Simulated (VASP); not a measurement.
# G0W0 gap of SiC (Moissanite 3C) against strain, part 2 of 4

Wanted: the deformation potential of the gap of SiC (Moissanite 3C), from G0W0. The cell is of the zinc-blende type, one of the forms listed for this formula. The start is a cell from a database of measured crystal structures.

VASP 6.6.1, plane waves and PAW; the level of theory is named at each step.

So far, gap on the k-mesh (eV): step 3 (empty bands) 1.35.

## 4. G0W0

This step: G0W0 on PBE; plane waves and PAW (Si_GW, C_GW) (VASP 6.6.1).

One pass of GW corrects the levels to first order, with G and W from the starting orbitals.

Contents of INCAR:

```
SYSTEM = SiC
PREC = Accurate
ENCUT = 440
ISMEAR = 0
SIGMA = 0.01
LREAL = .FALSE.
GGA = PE
NBANDS = 88
ALGO = EVGW0
NELMGW = 1
ENCUTGW = 150
NOMEGA = 48
PRECFOCK = Fast
NBANDSGW = 16
LWAVE = .FALSE.
LCHARG = .FALSE.
```

Contents of POSCAR:

```
SiC
1.0
    0.0000000000      2.1790000000      2.1790000000
    2.1790000000      0.0000000000      2.1790000000
    2.1790000000      2.1790000000      0.0000000000
Si C
1 1
Direct
    0.0000000000      0.0000000000      0.0000000000
    0.7500000000      0.7500000000      0.7500000000
```

Contents of KPOINTS:

```
Automatic mesh
0
Gamma
6 6 6
0 0 0
```

Potentials, in the order of the species: Si_GW and C_GW (PBE family, release 64).

Started as:

```bash
$ mpirun -np 8 vasp_std
```

The program printed:

```text
[banner, memory and clock lines left out]
running    8 mpi-ranks, on    1 nodes
 distrk:  each k-point on    8 cores,    1 groups
 distr:  one band on    1 cores,    8 groups

 POSCAR found type information on POSCAR SiC
 POSCAR found :  2 types and       2 ions
 [... a notice as in an earlier step ...]

|                                                                             |
|           W    W    AA    RRRRR   N    N  II  N    N   GGGG   !!!           |
|           W    W   A  A   R    R  NN   N  II  NN   N  G    G  !!!           |
|           W    W  A    A  R    R  N N  N  II  N N  N  G       !!!           |
|           W WW W  AAAAAA  RRRRR   N  N N  II  N  N N  G  GGG   !            |
|           WW  WW  A    A  R   R   N   NN  II  N   NN  G    G                |
|           W    W  A    A  R    R  N    N  II  N    N   GGGG   !!!           |
|                                                                             |
|     The default for ENCUTGWSOFT is different in this version of VASP.       |
|     please manually set ENCUTGWSOFT =150 in the INCAR file.                 |
|                                                                             |

 LDA part: xc-table for (Slater+PW92), standard interpolation
 found WAVECAR, reading the header
 POSCAR, INCAR and KPOINTS ok, starting setup
 FFT: planning ... GRIDC
 FFT: planning ... GRID_SOFT
 FFT: planning ... GRID
 reading WAVECAR
 the WAVECAR file was read successfully
 initial charge from wavefunction
 available memory per node:     22.70 GB, setting MAXMEM to     23249

 The Fermi energy was updated, please check that it is located mid-gap
 values below the HOMO (VB) or above the LUMO (CB) will cause erroneous energies
 E-fermi :   8.4549

 calculate exact exchange contribution
 the WAVEDER file was read successfully
energies w=
    0.000    0.000    0.564    0.000    1.125    0.000    1.682    0.000
    2.232    0.000    2.775    0.000    3.308    0.000    3.831    0.000
    4.345    0.000    4.849    0.000    5.345    0.000    5.832    0.000
    6.312    0.000    6.787    0.000    7.257    0.000    7.725    0.000
    8.193    0.000    8.662    0.000    9.134    0.000    9.613    0.000
   10.099    0.000   10.597    0.000   11.108    0.000   11.637    0.000
   12.188    0.000   12.764    0.000   13.371    0.000   14.015    0.000
   14.703    0.000   15.444    0.000   16.248    0.000   17.129    0.000
   18.102    0.000   19.189    0.000   20.415    0.000   21.815    0.000
   23.436    0.000   25.339    0.000   27.614    0.000   30.387    0.000
   33.847    0.000   38.289    0.000   44.202    0.000   52.453    0.000
   64.748    0.000   84.965    0.000  124.229    0.000  232.707    0.000
 responsefunction array rank=      96
 LDA part: xc-table for (Slater+PW92), standard interpolation

 min. memory requirement per mpi rank    106.1 MB, per node    849.1 MB

 allocating   6 responsefunctions rank=    96
 shmem allocating  48 responsefunctions rank=    96
 response function shared by NCSHMEM nodes    1
 Doing            6  frequencies on each core in blocks of           48
NQ=   1    0.0000    0.0000    0.0000,
|.........|.........|.........|.........|.........|.........|.........|.........
 performed        190000 updates of chi_q(r,r)
 total number of BLAS operations          6.43 Gflops
NQ=   2    0.1667    0.0000    0.0000,
|.........|.........|.........|.........|.........|.........|.........|.........
 performed        571000 updates of chi_q(r,r)
 total number of BLAS operations         27.47 Gflops
NQ=   3    0.3333    0.0000    0.0000,
|.........|.........|.........|.........|.........|.........|.........|.........
 performed        952000 updates of chi_q(r,r)
 total number of BLAS operations         47.01 Gflops
NQ=   4    0.5000    0.0000    0.0000,
|.........|.........|.........|.........|.........|.........|.........|.........
 performed       1266000 updates of chi_q(r,r)
 total number of BLAS operations         67.36 Gflops
NQ=   5    0.1667    0.1667    0.0000,
|.........|.........|.........|.........|.........|.........|.........|.........
 performed       1647000 updates of chi_q(r,r)
 total number of BLAS operations         89.42 Gflops
NQ=   6    0.3333    0.1667    0.0000,
|.........|.........|.........|.........|.........|.........|.........|.........
 performed       2270000 updates of chi_q(r,r)
 total number of BLAS operations        124.64 Gflops
NQ=   7    0.5000    0.1667    0.0000,
|.........|.........|.........|.........|.........|.........|.........|.........
 performed       2893000 updates of chi_q(r,r)
 total number of BLAS operations        160.70 Gflops
NQ=   8   -0.3333    0.1667    0.0000,
|.........|.........|.........|.........|.........|.........|.........|.........
 performed       3516000 updates of chi_q(r,r)
 total number of BLAS operations        196.76 Gflops
NQ=   9   -0.1667    0.1667    0.0000,
|.........|.........|.........|.........|.........|.........|.........|.........
 performed       4049000 updates of chi_q(r,r)
 total number of BLAS operations        229.08 Gflops
NQ=  10    0.3333    0.3333    0.0000,
|.........|.........|.........|.........|.........|.........|.........|.........
 performed       4430000 updates of chi_q(r,r)
 total number of BLAS operations        250.63 Gflops
NQ=  11    0.5000    0.3333    0.0000,
|.........|.........|.........|.........|.........|.........|.........|.........
 performed       5053000 updates of chi_q(r,r)
 total number of BLAS operations        290.16 Gflops
NQ=  12   -0.3333    0.3333    0.0000,
|.........|.........|.........|.........|.........|.........|.........|.........
 performed       5586000 updates of chi_q(r,r)
 total number of BLAS operations        323.98 Gflops
NQ=  13    0.5000    0.5000    0.0000,
|.........|.........|.........|.........|.........|.........|.........|.........
 performed       5860000 updates of chi_q(r,r)
 total number of BLAS operations        342.58 Gflops
NQ=  14    0.5000    0.3333    0.1667,
|.........|.........|.........|.........|.........|.........|.........|.........
 performed       6568000 updates of chi_q(r,r)
 total number of BLAS operations        384.49 Gflops
NQ=  15   -0.3333    0.3333    0.1667,
|.........|.........|.........|.........|.........|.........|.........|.........
 performed       7231000 updates of chi_q(r,r)
 total number of BLAS operations        425.59 Gflops
NQ=  16   -0.3333    0.5000    0.1667,
|.........|.........|.........|.........|.........|.........|.........|.........
 performed       7767000 updates of chi_q(r,r)
 total number of BLAS operations        461.92 Gflops
 resolving degeneracies of screened two electron integrals

 calculate QP shifts <psi_nk| G(iteration)W_0 |psi_nk>: iteration 1
 entering main loop
```

The job ended after 25 s (8 MPI ranks of Intel Xeon 6975P-C (Granite Rapids), shared host; peak memory 1.3 GiB).

OUTCAR, selected parts (step 4):

```text
The static configuration has the point symmetry T_d .

 Found     16 irreducible k-points:

   k-points           NKPTS =     16   k-points in BZ     NKDIM =    216   number of bands    NBANDS=     88

   NELECT =       8.0000    total number of electrons

 E-fermi :   8.4549

 QP shifts <psi_nk| G(iteration)W_0 |psi_nk>: iteration 1
 for sc-GW calculations column KS-energies equals QP-energies in previous step
 and V_xc(KS)=  KS-energies - (<T + V_ion + V_H > + <T+V_H+V_ion>^1  + <V_x>^1)
 k-point   1 :       0.0000    0.0000    0.0000
  band No.  KS-energies  QP-energies   sigma(KS)   V_xc(KS)     V^pw_x(r,r')   Z            occupation Imag(sigma)
      1      -7.6332      -8.7306     -14.2598     -12.7369     -21.6946       0.7206       2.0000       1.4071
      2       7.7821       7.1855     -15.5660     -14.8072     -17.4280       0.7863       2.0000       0.0988
      3       7.7821       7.1855     -15.5660     -14.8072     -17.4280       0.7863       2.0000       0.0988
      4       7.7821       7.1855     -15.5660     -14.8072     -17.4280       0.7863       2.0000       0.0988
      5      14.0031      14.5234     -12.5117     -13.1804      -7.3947       0.7780       0.0000      -0.0952
      6      15.0768      15.6395     -10.8297     -11.5406      -5.7574       0.7915       0.0000      -0.0943
      7      15.0768      15.6395     -10.8297     -11.5406      -5.7574       0.7915       0.0000      -0.0943
      8      15.0768      15.6395     -10.8297     -11.5406      -5.7574       0.7915       0.0000      -0.0943
    ...

 k-point   2 :       0.1667    0.0000    0.0000
  band No.  KS-energies  QP-energies   sigma(KS)   V_xc(KS)     V^pw_x(r,r')   Z            occupation Imag(sigma)
      1      -7.0942      -8.1755     -14.3109     -12.8136     -21.5907       0.7222       2.0000       1.3201
      2       5.4040       4.6351     -14.8738     -13.8775     -17.3397       0.7717       2.0000       0.1149
      3       7.4498       6.8251     -15.4342     -14.6385     -17.3635       0.7852       2.0000       0.0993
      4       7.4498       6.8251     -15.4342     -14.6385     -17.3635       0.7852       2.0000       0.0993
      5      14.1122      14.6229     -11.5837     -12.2309      -6.5889       0.7891       0.0000      -0.0901
      6      15.5951      16.1811     -10.9303     -11.6745      -5.6876       0.7874       0.0000      -0.1051
      7      15.5951      16.1811     -10.9303     -11.6745      -5.6876       0.7874       0.0000      -0.1051
      8      16.1248      16.7861     -12.2418     -13.0966      -6.7668       0.7736       0.0000      -0.1247
    ...

 k-point   3 :       0.3333    0.0000    0.0000
  band No.  KS-energies  QP-energies   sigma(KS)   V_xc(KS)     V^pw_x(r,r')   Z            occupation Imag(sigma)
      1      -5.5678      -6.6065     -14.5416     -13.1152     -21.3955       0.7282       2.0000       1.0971
      2       1.5981       0.6767     -14.1592     -12.9191     -17.9684       0.7431       2.0000       0.2377
      3       6.9355       6.2667     -15.3227     -14.4673     -17.3975       0.7819       2.0000       0.1013
      4       6.9355       6.2667     -15.3227     -14.4673     -17.3975       0.7819       2.0000       0.1013
      5      13.4538      13.9527     -11.5186     -12.1465      -6.7076       0.7947       0.0000      -0.0788
      6      15.4139      15.9557     -10.6107     -11.2949      -5.4190       0.7919       0.0000      -0.1053
      7      15.4139      15.9557     -10.6107     -11.2949      -5.4190       0.7919       0.0000      -0.1053
      8      17.6934      18.3099     -11.8467     -12.6579      -5.6982       0.7601       0.0000      -0.2153
    ...

[... 7 parts as in an earlier step ...]

[... 5 further parts left out ...]
```

This step gave:

```yaml
quasiparticle_gap_on_the_mesh: 2.153 eV
smallest_direct_quasiparticle_gap_on_the_mesh: 5.591 eV
gap_of_the_starting_orbitals_on_the_mesh: 1.346 eV
```

GW takes the gap from 1.346 to 2.153 eV. The value holds for 88 bands, ENCUTGW = 150 eV and this mesh, and isn't shown to be converged in them.

## 5. Ground state of a strained cell, scale 0.94

This step: PBE; plane waves and PAW (Si_GW, C_GW) (VASP 6.6.1).

The volume is scaled by 0.94, at the same cutoff, mesh and band count, and the chain is run again.

Contents of INCAR:

```
SYSTEM = SiC
PREC = Accurate
ENCUT = 440
EDIFF = 1E-08
NELM = 100
ISMEAR = 0
SIGMA = 0.01
LREAL = .FALSE.
ALGO = Normal
GGA = PE
NBANDS = 10
LORBIT = 11
LWAVE = .TRUE.
LCHARG = .FALSE.
KPAR = 8
```

Contents of POSCAR:

```
SiC
1.0
    0.0000000000      2.1345181309      2.1345181309
    2.1345181309      0.0000000000      2.1345181309
    2.1345181309      2.1345181309      0.0000000000
Si C
1 1
Direct
    0.0000000000      0.0000000000      0.0000000000
    0.7500000000      0.7500000000      0.7500000000
```

KPOINTS is that of step 4.

Started as:

```bash
$ mpirun -np 8 vasp_std
```

The program printed:

```text
[banner, memory and clock lines left out]
running    8 mpi-ranks, on    1 nodes
 distrk:  each k-point on    1 cores,    8 groups
 distr:  one band on    1 cores,    1 groups

 POSCAR found type information on POSCAR SiC
 POSCAR found :  2 types and       2 ions
 [... a notice as in an earlier step ...]

 LDA part: xc-table for (Slater+PW92), standard interpolation
 POSCAR, INCAR and KPOINTS ok, starting setup
 FFT: planning ... GRIDC
 FFT: planning ... GRID_SOFT
 FFT: planning ... GRID
 WAVECAR not read
 entering main loop
       N       E                     dE             d eps       ncg     rms          rms(c)
DAV:   1     0.380116183162E+01    0.38012E+01   -0.47360E+03   372   0.750E+02
DAV:   2    -0.165518054261E+02   -0.20353E+02   -0.18478E+02   464   0.138E+02
DAV:   3    -0.170022538464E+02   -0.45045E+00   -0.44902E+00   396   0.153E+01
DAV:   4    -0.170110082968E+02   -0.87545E-02   -0.87479E-02   406   0.266E+00
DAV:   5    -0.170113786588E+02   -0.37036E-03   -0.37030E-03   436   0.432E-01    0.735E+00
DAV:   6    -0.150411788903E+02    0.19702E+01   -0.69037E+00   438   0.170E+01    0.223E+00
DAV:   7    -0.149568726752E+02    0.84306E-01   -0.39098E-01   422   0.395E+00    0.115E+00
DAV:   8    -0.149463487076E+02    0.10524E-01   -0.23787E-02   422   0.153E+00    0.885E-02
DAV:   9    -0.149463242026E+02    0.24505E-04   -0.10164E-03   432   0.230E-01    0.429E-02
DAV:  10    -0.149464063955E+02   -0.82193E-04   -0.15725E-04   416   0.923E-02    0.124E-02
DAV:  11    -0.149464061863E+02    0.20919E-06   -0.26781E-05   404   0.392E-02    0.305E-03
DAV:  12    -0.149464065461E+02   -0.35974E-06   -0.96214E-07   390   0.980E-03    0.579E-04
DAV:  13    -0.149464065568E+02   -0.10717E-07   -0.28983E-08   400   0.154E-03    0.208E-04
DAV:  14    -0.149464065570E+02   -0.20810E-09   -0.42909E-09   220   0.533E-04
   1 F= -.14946407E+02 E0= -.14946407E+02  d E =-.789117E-15
 writing wavefunctions
```

It took 2 s on 8 MPI ranks; peak memory 1.1 GiB; 9.7 s of CPU time.

OUTCAR, selected parts (step 5):

```text
   ENCUT  =  440.0 eV  32.34 Ry    5.69 a.u.   5.16  5.16  5.16*2*pi/ulx,y,z

   NELECT =       8.0000    total number of electrons

 E-fermi :   8.5183

 k-point     1 :       0.0000    0.0000    0.0000
  band No.  band energies     occupation
      1      -7.4398      2.00000
      2       8.4680      2.00000
      3       8.4680      2.00000
      4       8.4680      2.00000
      5      15.4215      0.00000
      6      16.2089      0.00000
      7      16.2089      0.00000
      8      16.2089      0.00000
      9      23.3270      0.00000
    ...

  Total        2.1547881      2.1547881      2.1547881      0.0000000      0.0000000      0.0000000
  in kB      177.4947870    177.4947870    177.4947870      0.0000000      0.0000000      0.0000000
  external PRESSURE =     177.4947870 kB  Pullay stress =       0.0000000 kB

 POSITION                                       TOTAL-FORCE (eV/Angst)
 -----------------------------------------------------------------------------------
      0.00000      0.00000      0.00000        -0.000000     -0.000000     -0.000000
      3.20178      3.20178      3.20178         0.000000      0.000000      0.000000
 -----------------------------------------------------------------------------------
    total drift:                                0.000000      0.000000      0.000000

  FREE ENERGIE OF THE ION-ELECTRON SYSTEM (eV)
  ---------------------------------------------------
  free  energy   TOTEN  =       -14.9464065570 eV

  energy  without entropy=      -14.9464065570  energy(sigma->0) =      -14.94640656

[... 4 parts as in an earlier step ...]

[... 12 further parts left out ...]
```

Numbers from this step:

| Property | Result |
| --- | --- |
| free energy (TOTEN) | -14.95 eV |
| Fermi energy | 8.518 eV |
| pressure | 17.75 GPa |
| gap on the k-mesh | 1.288 eV |
| least direct gap on the k-mesh | 4.598 eV |

The run ends at a pressure of 17.75 GPa.

## 6. Empty bands, scale 0.94

The empty bands are made again, for the run that follows.

Contents of INCAR:

```
SYSTEM = SiC
PREC = Accurate
ENCUT = 440
ISMEAR = 0
SIGMA = 0.01
LREAL = .FALSE.
GGA = PE
NBANDS = 88
ALGO = Exact
NELM = 1
LWAVE = .TRUE.
LCHARG = .FALSE.
LOPTICS = .TRUE.
NEDOS = 1000
CSHIFT = 0.1
```

POSCAR is that of step 5.

KPOINTS is that of step 5.

Started as:

```bash
$ mpirun -np 8 vasp_std
```

The program printed:

```text
[... set-up lines as in an earlier step ...]
 entering main loop
       N       E                     dE             d eps       ncg     rms          rms(c)
DIA:   1    -0.149464065600E+02   -0.14946E+02    0.00000E+00     0   0.000E+00
   1 F= -.14946407E+02 E0= -.14946407E+02  d E =-.423856E-13
 writing wavefunctions
 optical routines
 imaginary and real dielectric function
 recalculating local potential from charge density
 direction            1
 direction            2
 direction            3
```

Elapsed: 2 s, on 8 MPI ranks; peak memory 0.88 GiB; 11 s of CPU time.

Parts of OUTCAR (step 6):

```text
  Total        2.1547683      2.1547683      2.1547683      0.0000000      0.0000000     -0.0000000
  in kB      177.4931628    177.4931628    177.4931628      0.0000000      0.0000000     -0.0000000
  external PRESSURE =     177.4931628 kB  Pullay stress =       0.0000000 kB

 POSITION                                       TOTAL-FORCE (eV/Angst)
 -----------------------------------------------------------------------------------
      0.00000      0.00000      0.00000         0.000000      0.000000      0.000000
      3.20178      3.20178      3.20178        -0.000000     -0.000000     -0.000000
 -----------------------------------------------------------------------------------
    total drift:                                0.000000      0.000000      0.000000

  FREE ENERGIE OF THE ION-ELECTRON SYSTEM (eV)
  ---------------------------------------------------
  free  energy   TOTEN  =       -14.9464065600 eV

  energy  without entropy=      -14.9464065600  energy(sigma->0) =      -14.94640656

[... 2 parts as in an earlier step ...]

[... 1 further part left out ...]
[key lines of the parts left out:]
E-fermi :   8.5142
```

[end of part 2 of 4]

[Lines on the potential files, build, host, timing and source positions are cut from VASP's logs without a mark.]

[Logs are printed without paths, hosts, clocks, repeated set-up lines and the standing remarks that a program may print on its own settings, such as how far it seeks lower states.]

[Hosts, paths, dates, database ids (printed as entryN), source tags and the programs' standing remarks are cut or masked in the printed files.]

[Pressures printed for these runs are not shown converged in the cutoff: they can be off by several GPa and have the wrong sign.]

[In band tables of VASP the shares of atoms and orbitals are scaled to a sum of 1 inside the atoms' spheres.]
